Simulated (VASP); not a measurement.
# Cs3Bi2Br9: input slips in a band-gap run and what they do, part 2 of 2

Aim: see how common mistakes in a band-structure run show up, on Cs3Bi2Br9. The starting structure is a measured crystal structure from the Crystallography Open Database. Cell and atoms stay as given unless a step says otherwise.

VASP 6.6.1.

Results so far: reference 2.394 eV; one electron missing no gap to read.

### 4. Bands with a wide metal-type smearing

Level of this step: LDA; plane waves and PAW (Bi_d, Cs_sv, Br) (VASP).

A slip made on purpose: a wide metal-type smearing. Against step 2 the input has ISMEAR = 1 and SIGMA = 1 (also changed: NELM).

Input file INCAR:

```
SYSTEM = Cs3Bi2Br9
PREC = Accurate
ENCUT = 350
EDIFF = 1E-06
NELM = 60
ISMEAR = 1
SIGMA = 1
LREAL = .FALSE.
ALGO = Normal
GGA = CA
NBANDS = 92
LORBIT = 11
LWAVE = .FALSE.
LCHARG = .FALSE.
KPAR = 4
NCORE = 2
LASPH = .TRUE.
```

Input file POSCAR:

```
Cs3Bi2Br9
1.0
    7.9720000000      0.0000000000      0.0000000000
   -3.9860000000      6.9039545190      0.0000000000
    0.0000000000      0.0000000000      9.8670000000
Bi Cs Br
2 3 9
Direct
    0.3333333333      0.6666666667      0.8082000000
    0.6666666667      0.3333333333      0.1918000000
    0.0000000000      0.0000000000      0.0000000000
    0.3333333333      0.6666666667      0.3331000000
    0.6666666667      0.3333333333      0.6669000000
    0.6646999999      0.8323499999      0.6606000000
    0.1676500001      0.8323499999      0.6606000000
    0.1676500001      0.3353000001      0.6606000000
    0.8323499999      0.6646999999      0.3394000000
    0.8323499999      0.1676500001      0.3394000000
    0.3353000001      0.1676500001      0.3394000000
    0.0000000000      0.5000000000      0.0000000000
    0.5000000000      0.0000000000      0.0000000000
    0.5000000000      0.5000000000      0.0000000000
```

Input file KPOINTS:

```
Automatic mesh
0
Gamma
4 4 2
0 0 0
```

Input file KPOINTS_OPT:

```
Line mode
8
Line-mode
Reciprocal
  0.00000000   0.00000000   0.00000000 GAMMA
  0.50000000   0.00000000   0.00000000 M

  0.50000000   0.00000000   0.00000000 M
  0.33333333   0.33333333   0.00000000 K

  0.33333333   0.33333333   0.00000000 K
  0.00000000   0.00000000   0.00000000 GAMMA

  0.00000000   0.00000000   0.00000000 GAMMA
  0.00000000   0.00000000   0.50000000 A

  0.00000000   0.00000000   0.50000000 A
  0.50000000   0.00000000   0.50000000 L

  0.50000000   0.00000000   0.50000000 L
  0.33333333   0.33333333   0.50000000 H

  0.33333333   0.33333333   0.50000000 H
  0.00000000   0.00000000   0.50000000 A

  0.50000000   0.00000000   0.50000000 L
  0.50000000   0.00000000   0.00000000 M

  0.33333333   0.33333333   0.00000000 K
  0.33333333   0.33333333   0.50000000 H
```

PAW data sets: Bi_d, Cs_sv and Br (LDA family, release 64).

Command:

```sh
mpirun -np 8 vasp_std
```

What it wrote:

```text
[... set-up lines as in an earlier step ...]
 entering main loop
       N       E                     dE             d eps       ncg     rms          rms(c)
DAV:   1     0.845094975753E+03    0.84509E+03   -0.41066E+04  1536   0.858E+02
DAV:   2     0.499199362384E+02   -0.79518E+03   -0.76076E+03  1788   0.225E+02
DAV:   3    -0.467019107700E+02   -0.96622E+02   -0.95864E+02  1840   0.981E+01
DAV:   4    -0.499587617450E+02   -0.32569E+01   -0.32495E+01  1768   0.227E+01
[...]
DAV:  12    -0.477889667607E+02   -0.51960E-05   -0.42487E-05  1984   0.210E-02    0.112E-02
DAV:  13    -0.477889687093E+02   -0.19486E-05   -0.88590E-06  1792   0.789E-03    0.602E-03
DAV:  14    -0.477889689236E+02   -0.21440E-06   -0.15215E-06  1316   0.429E-03
   1 F= -.47788969E+02 E0= -.48233383E+02  d E =0.133324E+01
 Start KPOINTS_OPT (optional k-point list driver)
k-point batch [1-8\72]
       N       E                     dE             ncg
DAV:   1    -0.116235612456E+04   -0.74369E+04     1576
DAV:   2    -0.753274313587E+04   -0.63704E+04     1816
DAV:   3    -0.830450974428E+04   -0.77177E+03     1828
DAV:   4    -0.832885318379E+04   -0.24343E+02     1784
DAV:   5    -0.832957822771E+04   -0.72504E+00     2000
DAV:   6    -0.832959882580E+04   -0.20598E-01     1984
DAV:   7    -0.832959948745E+04   -0.66166E-03     2096
DAV:   8    -0.832959950171E+04   -0.14254E-04     1944
DAV:   9    -0.832959950183E+04   -0.12115E-06     1328
[...]
k-point batch [65-72\72]
       N       E                     dE             ncg
DAV:   1    -0.113014862251E+04   -0.14595E+05     1568
DAV:   2    -0.754582337189E+04   -0.64157E+04     1776
DAV:   3    -0.831981263789E+04   -0.77399E+03     1896
DAV:   4    -0.834454674588E+04   -0.24734E+02     1848
DAV:   5    -0.834520701647E+04   -0.66027E+00     1960
DAV:   6    -0.834522797562E+04   -0.20959E-01     2048
DAV:   7    -0.834522861033E+04   -0.63471E-03     2112
DAV:   8    -0.834522862101E+04   -0.10676E-04     2024
DAV:   9    -0.834522862111E+04   -0.10672E-06     1376
```

It took 3.4 min on 8 MPI ranks of Intel Xeon Platinum 8259CL at 2.50GHz (Skylake/Cascade Lake), shared host; peak memory 2.8 GiB; 27 min of CPU time.

From OUTCAR (step 4):

```text
  Total       -6.6226549     -6.6226549     -7.1759853     -0.0000000      0.0000000      0.0000000
  in kB      -19.5385516    -19.5385516    -21.1710201     -0.0000000      0.0000000      0.0000000
  external PRESSURE =     -20.0827078 kB  Pullay stress =       0.0000000 kB

 POSITION                                       TOTAL-FORCE (eV/Angst)
 -----------------------------------------------------------------------------------
     -0.00000      4.60264      7.97451        -0.000000     -0.000000      0.123891
      3.98600      2.30132      1.89249        -0.000000     -0.000000     -0.123891
      0.00000      0.00000      0.00000        -0.000000     -0.000000     -0.000000
     -0.00000      4.60264      3.28670        -0.000000     -0.000000      0.019499
      3.98600      2.30132      6.58030         0.000000     -0.000000     -0.019499
      1.98124      5.74651      6.51814        -0.063407     -0.036608      0.049254
     -1.98124      5.74651      6.51814         0.063407     -0.036608      0.049254
      0.00000      2.31490      6.51814         0.000000      0.073216      0.049254
      3.98600      4.58906      3.34886        -0.000000     -0.073216     -0.049254
      5.96724      1.15745      3.34886        -0.063407      0.036608     -0.049254
      2.00476      1.15745      3.34886         0.063407      0.036608     -0.049254
     -1.99300      3.45198      0.00000         0.000000     -0.000000     -0.000000
      3.98600      0.00000      0.00000        -0.000000     -0.000000     -0.000000
      1.99300      3.45198      0.00000        -0.000000     -0.000000     -0.000000
 -----------------------------------------------------------------------------------
    total drift:                               -0.000000      0.000000     -0.000000

  FREE ENERGIE OF THE ION-ELECTRON SYSTEM (eV)
  ---------------------------------------------------
  free  energy   TOTEN  =       -47.7889689236 eV

  energy  without entropy=      -49.1222124360  energy(sigma->0) =      -48.23338343

[... 2 parts as in an earlier step ...]

[... 1 further part left out ...]
[key lines of the parts left out:]
E-fermi :   0.2336
```

With a wide metal-type smearing the gap is 2.384 eV, -0.010 eV from the reference.

### 5. Bands with a k mesh far too coarse and no band path

A slip made on purpose: a k mesh far too coarse and no band path. Against step 2 the input has a 1×1×1 mesh and no band path (also changed: NELM, NBANDS, NCORE and KPAR).

Input file INCAR:

```
SYSTEM = Cs3Bi2Br9
PREC = Accurate
ENCUT = 350
EDIFF = 1E-06
NELM = 60
ISMEAR = 0
SIGMA = 0.03
LREAL = .FALSE.
ALGO = Normal
GGA = CA
NBANDS = 74
LORBIT = 11
LWAVE = .FALSE.
LCHARG = .FALSE.
NCORE = 8
LASPH = .TRUE.
```

POSCAR is that of step 4.

Input file KPOINTS:

```
Automatic mesh
0
Gamma
1 1 1
0 0 0
```

Command:

```sh
mpirun -np 8 vasp_std
```

What it wrote:

```text
[banner, memory and clock lines left out]
running    8 mpi-ranks, on    1 nodes
[...]
|                                                                             |
|           W    W    AA    RRRRR   N    N  II  N    N   GGGG   !!!           |
|           W    W   A  A   R    R  NN   N  II  NN   N  G    G  !!!           |
|           W    W  A    A  R    R  N N  N  II  N N  N  G       !!!           |
|           W WW W  AAAAAA  RRRRR   N  N N  II  N  N N  G  GGG   !            |
|           WW  WW  A    A  R   R   N   NN  II  N   NN  G    G                |
|           W    W  A    A  R    R  N    N  II  N    N   GGGG   !!!           |
|                                                                             |
|     For optimal performance we recommend to set                             |
|       NCORE = 2 up to number-of-cores-per-socket                            |
|     NCORE specifies how many cores store one orbital (NPAR=cpu/NCORE).      |
|     This setting can greatly improve the performance of VASP for DFT.       |
[...]
|     multi-core architectures or massively parallel machines. Do your        |
|     Unfortunately you need to use the default for GW and RPA                |
|     calculations (for HF NCORE is supported but not extensively tested      |
|     yet).                                                                   |
|                                                                             |

 LDA part: xc-table for (Slater(with rela. corr.)+CA(PZ))
 , standard interpolation
 POSCAR, INCAR and KPOINTS ok, starting setup
[...]
entering main loop
       N       E                     dE             d eps       ncg     rms          rms(c)
DAV:   1     0.883171118574E+03    0.88317E+03   -0.41781E+04   164   0.106E+03
DAV:   2     0.639732582146E+02   -0.81920E+03   -0.79261E+03   182   0.262E+02
DAV:   3    -0.440946977026E+02   -0.10807E+03   -0.10721E+03   176   0.119E+02
DAV:   4    -0.480898328693E+02   -0.39951E+01   -0.39715E+01   168   0.286E+01
[...]
DAV:  12    -0.459416435299E+02    0.94638E-05   -0.10317E-04   168   0.330E-02    0.187E-02
DAV:  13    -0.459416432519E+02    0.27799E-06   -0.23744E-05   168   0.158E-02    0.588E-03
DAV:  14    -0.459416429143E+02    0.33761E-06   -0.16577E-06   128   0.553E-03
   1 F= -.45941643E+02 E0= -.45941643E+02  d E =-.121596E-15
```

Run time: 5.6 s. Hardware: 8 MPI ranks; peak memory 1.1 GiB; 40 s of CPU time.

From OUTCAR (step 5):

```text
  Total        6.6137579      6.6137579     -7.6403334      0.0000000      0.0000000     -0.0000000
  in kB       19.5123031     19.5123031    -22.5409674      0.0000000      0.0000000     -0.0000000
  external PRESSURE =       5.4945463 kB  Pullay stress =       0.0000000 kB

 POSITION                                       TOTAL-FORCE (eV/Angst)
 -----------------------------------------------------------------------------------
     -0.00000      4.60264      7.97451        -0.000000      0.000000      0.041632
      3.98600      2.30132      1.89249         0.000000     -0.000000     -0.041632
      0.00000      0.00000      0.00000         0.000000      0.000000     -0.000000
     -0.00000      4.60264      3.28670         0.000000      0.000000      0.016820
      3.98600      2.30132      6.58030        -0.000000      0.000000     -0.016820
      1.98124      5.74651      6.51814         0.003439      0.001986      0.050794
     -1.98124      5.74651      6.51814        -0.003439      0.001986      0.050794
      0.00000      2.31490      6.51814         0.000000     -0.003972      0.050794
      3.98600      4.58906      3.34886        -0.000000      0.003972     -0.050794
      5.96724      1.15745      3.34886         0.003439     -0.001986     -0.050794
      2.00476      1.15745      3.34886        -0.003439     -0.001986     -0.050794
     -1.99300      3.45198      0.00000        -0.000000      0.000000     -0.000000
      3.98600      0.00000      0.00000         0.000000      0.000000     -0.000000
      1.99300      3.45198      0.00000         0.000000      0.000000     -0.000000
 -----------------------------------------------------------------------------------
    total drift:                               -0.000000      0.000000     -0.000000

  FREE ENERGIE OF THE ION-ELECTRON SYSTEM (eV)
  ---------------------------------------------------
  free  energy   TOTEN  =       -45.9416429143 eV

  energy  without entropy=      -45.9416429143  energy(sigma->0) =      -45.94164291

[... 1 part as in an earlier step ...]

[... 2 further parts left out ...]
[key lines of the parts left out:]
E-fermi :   0.4583
```

With a k mesh far too coarse and no band path the gap is 2.347 eV, -0.046 eV from the reference, read on the mesh alone.

### 6. Bands with a cutoff far too low

A slip made on purpose: a cutoff far too low. Against step 2 the input has ENCUT = 110 (also changed: NELM).

Input file INCAR:

```
SYSTEM = Cs3Bi2Br9
PREC = Accurate
ENCUT = 110
EDIFF = 1E-06
NELM = 60
ISMEAR = 0
SIGMA = 0.03
LREAL = .FALSE.
ALGO = Normal
GGA = CA
NBANDS = 92
LORBIT = 11
LWAVE = .FALSE.
LCHARG = .FALSE.
KPAR = 4
NCORE = 2
LASPH = .TRUE.
```

POSCAR is that of step 5.

Input file KPOINTS:

```
Automatic mesh
0
Gamma
4 4 2
0 0 0
```

KPOINTS_OPT is that of step 4.

Command:

```sh
mpirun -np 8 vasp_std
```

What it wrote:

```text
[... set-up lines as in an earlier step ...]
 entering main loop
       N       E                     dE             d eps       ncg     rms          rms(c)
DAV:   1     0.473348006002E+03    0.47335E+03   -0.22342E+04  1760   0.324E+02
DAV:   2     0.846607936939E+02   -0.38869E+03   -0.38233E+03  1800   0.134E+02
DAV:   3     0.682746377774E+02   -0.16386E+02   -0.16304E+02  1752   0.286E+01
DAV:   4     0.681682475457E+02   -0.10639E+00   -0.10630E+00  1792   0.247E+00
[...]
DAV:  13     0.998462003657E+02    0.10264E-04   -0.30752E-05  1688   0.143E-02    0.239E-02
DAV:  14     0.998462017531E+02    0.13874E-05   -0.50684E-06  1672   0.627E-03    0.779E-03
DAV:  15     0.998462024504E+02    0.69730E-06   -0.87919E-07  1248   0.347E-03
   1 F= 0.99846202E+02 E0= 0.99846202E+02  d E =-.141360E-26
 Start KPOINTS_OPT (optional k-point list driver)
k-point batch [1-8\72]
       N       E                     dE             ncg
DAV:   1    -0.499158377873E+04   -0.85995E+04     1864
DAV:   2    -0.809538241322E+04   -0.31038E+04     1848
DAV:   3    -0.825628251878E+04   -0.16090E+03     1736
DAV:   4    -0.825758512319E+04   -0.13026E+01     1784
DAV:   5    -0.825759651041E+04   -0.11387E-01     1728
DAV:   6    -0.825759666472E+04   -0.15431E-03     1776
DAV:   7    -0.825759666721E+04   -0.24911E-05     1520
DAV:   8    -0.825759666726E+04   -0.54270E-07     1208
[...]
k-point batch [65-72\72]
       N       E                     dE             ncg
DAV:   1    -0.505319454060E+04   -0.12720E+05     1864
DAV:   2    -0.813382393189E+04   -0.30806E+04     1824
DAV:   3    -0.829296699604E+04   -0.15914E+03     1752
DAV:   4    -0.829426546012E+04   -0.12985E+01     1800
DAV:   5    -0.829427676810E+04   -0.11308E-01     1728
DAV:   6    -0.829427691515E+04   -0.14705E-03     1760
DAV:   7    -0.829427691746E+04   -0.23101E-05     1520
DAV:   8    -0.829427691751E+04   -0.50770E-07     1256
```

It took 30 s on 8 MPI ranks; peak memory 1.4 GiB; 3.9 min of CPU time.

OUTCAR, selected parts (step 6):

```text
  Total     -868.4748179   -868.4748179   -868.8481896      0.0000000      0.0000000     -0.0000000
  in kB    -2562.2262293  -2562.2262293  -2563.3277725      0.0000000      0.0000000     -0.0000000
  external PRESSURE =   -2562.5934104 kB  Pullay stress =       0.0000000 kB

 POSITION                                       TOTAL-FORCE (eV/Angst)
 -----------------------------------------------------------------------------------
     -0.00000      4.60264      7.97451         0.000000     -0.000000     -0.535849
      3.98600      2.30132      1.89249         0.000000     -0.000000      0.535849
      0.00000      0.00000      0.00000         0.000000     -0.000000      0.000000
     -0.00000      4.60264      3.28670         0.000000     -0.000000     -0.080866
      3.98600      2.30132      6.58030         0.000000     -0.000000      0.080866
      1.98124      5.74651      6.51814        -0.535553     -0.309202      0.464638
     -1.98124      5.74651      6.51814         0.535553     -0.309202      0.464638
      0.00000      2.31490      6.51814         0.000000      0.618403      0.464638
      3.98600      4.58906      3.34886         0.000000     -0.618403     -0.464638
      5.96724      1.15745      3.34886        -0.535553      0.309202     -0.464638
      2.00476      1.15745      3.34886         0.535553      0.309202     -0.464638
     -1.99300      3.45198      0.00000         0.000000     -0.000000      0.000000
      3.98600      0.00000      0.00000         0.000000     -0.000000      0.000000
      1.99300      3.45198      0.00000         0.000000     -0.000000      0.000000
 -----------------------------------------------------------------------------------
    total drift:                                0.000000      0.000000     -0.000000

  FREE ENERGIE OF THE ION-ELECTRON SYSTEM (eV)
  ---------------------------------------------------
  free  energy   TOTEN  =        99.8462024504 eV

  energy  without entropy=       99.8462024504  energy(sigma->0) =       99.84620245

[... 1 part as in an earlier step ...]

[... 2 further parts left out ...]
[key lines of the parts left out:]
E-fermi :   0.0402
```

With a cutoff far too low the gap is 1.810 eV, -0.583 eV from the reference.

### 7. Comparison

| run | gap (eV) | change (eV) | core minutes |
| --- | --- | --- | --- |
| reference | 2.394 | - | 26.5 |
| one electron missing | none | - | 26.4 |
| a wide metal-type smearing | 2.384 | -0.01 | 27.2 |
| a k mesh far too coarse and no band path | 2.347 | -0.046 | 0.747 |
| a cutoff far too low | 1.81 | -0.583 | 4.0 |

Core minutes are wall time times ranks of the run shown, on a shared host.

### 8. Summary of results

| Quantity | Value |
| --- | --- |
| reference gap | 2.394 eV |
| gap with one electron missing | none to read from the occupations |
| gap with a wide metal-type smearing | 2.384 eV |
| gap with a k mesh far too coarse and no band path | 2.347 eV |
| gap with a cutoff far too low | 1.810 eV |

In words: Finished, but with signs in the output that stand out against the reference: one electron missing, with no gap to read, since by its occupations the run counts as a metal (its levels may still leave one) (signs: a warning on the charge density and a stress of up to 4.2 GPa); a wide metal-type smearing, with the gap changed by -0.01 eV (signs: a stress of up to 2.1 GPa and a large entropy term in the energy); a k mesh far too coarse and no band path, with the gap changed by -0.05 eV (signs: a stress of up to 2.3 GPa); a cutoff far too low, with the gap changed by -0.58 eV (signs: a stress of up to 256.3 GPa and forces of up to 0.77 eV/Å). Further runs on this material are not shown.

[Lines on the potential files, build, host, timing and source positions are cut from VASP's logs without a mark.]

[Logs are printed without paths, hosts, clocks, repeated set-up lines and the standing remarks that a program may print on its own settings, such as how far it seeks lower states.]

[Hosts, paths, dates, database ids (printed as entryN), source tags and the programs' standing remarks are cut or masked in the printed files.]
